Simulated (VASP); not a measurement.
Set up this calculation in VASP 6.6.1, as the native input.

- Task: single point
- Functional: PBE
- Potentials or basis: VASP PAW PBE potentials, release 64 (Se, Al)
- Cutoff: 520 eV
- k mesh: 3 × 2 × 2
- Occupations: methfessel-paxton, width 0.15 eV
- Spin: no spin polarisation
- Dipole correction: no
- Further INCAR settings: LREAL = Auto; ALGO = Fast; EDIFF = 1e-06; NBANDS = 60

The structure of Al8Se11 (a cell with a defect) lies in POSCAR:

```
Al8Se11
1.0
   -0.0000002900      6.7372690000     -0.0000001700
   11.6926142900     -6.7372685000      0.0000001700
    3.7851040000      0.0000000000     -6.2746500000
Se Al
11 8
Direct
    0.7566645648      0.1766221305     -0.0085934831
    0.5259850604      0.1564831270      0.4986582418
    0.0623509927     -0.0072459023      0.0287174565
    0.4253597358      0.3298406412      0.0053332032
    0.2353835397      0.3388646638      0.4884339394
    0.7680067865      0.6783280664     -0.0249193206
    0.6028928653      0.6726677750      0.4841748961
    0.0832964277      0.4929704732      0.0126800809
    0.9162085521      0.4953573508      0.5129501930
    0.4431682282      0.8428081152     -0.0057853318
    0.3025190386      0.8509509663      0.4940830314
    0.4301713244      0.0391673463      0.8850788384
    0.7054239886      0.0615865569      0.3813436432
    0.1292434991      0.2046163397      0.8733628191
    0.1774284636      0.1752669183      0.3876330950
    0.4473523182      0.5371433401      0.8719319827
    0.6430144314      0.5386324139      0.3649078406
    0.1462853929      0.7017645271      0.8807348768
    0.2801447431      0.7010758875      0.3843210492
```

One way to write it, as run:

INCAR

```
ALGO = Fast
EDIFF = 1E-6
ENCUT = 520
GGA = PE
ISIF = 2
ISMEAR = 1
LASPH = T
LCHARG = F
LREAL = Auto
LWAVE = F
NBANDS = 60
NELM = 100
PREC = Accurate
SIGMA = 0.15
```

KPOINTS

```
k-points
0
Gamma
  3 2 2
```

Potentials or basis: VASP PAW PBE potentials, release 64 (Se, Al).

Launch:

```sh
$ cat potpaw_PBE.64/Se/POTCAR potpaw_PBE.64/Al/POTCAR > POTCAR
$ mpirun -np 1 vasp_std > vasp.out
```

It gave:

The pressure is 0.4 GPa. The largest force is 0.022 eV/Å and the band gap on the k mesh is 1.75 eV, indirect (least direct gap 1.76 eV).

Caveat: the k mesh is coarse (spacing up to 0.50 Å⁻¹), so the values aren't converged.

It took 4.3 min on 1 thread of Intel(R) Xeon(R) Platinum 8488C (Sapphire Rapids), on a shared host, peak memory 0.61 GiB.
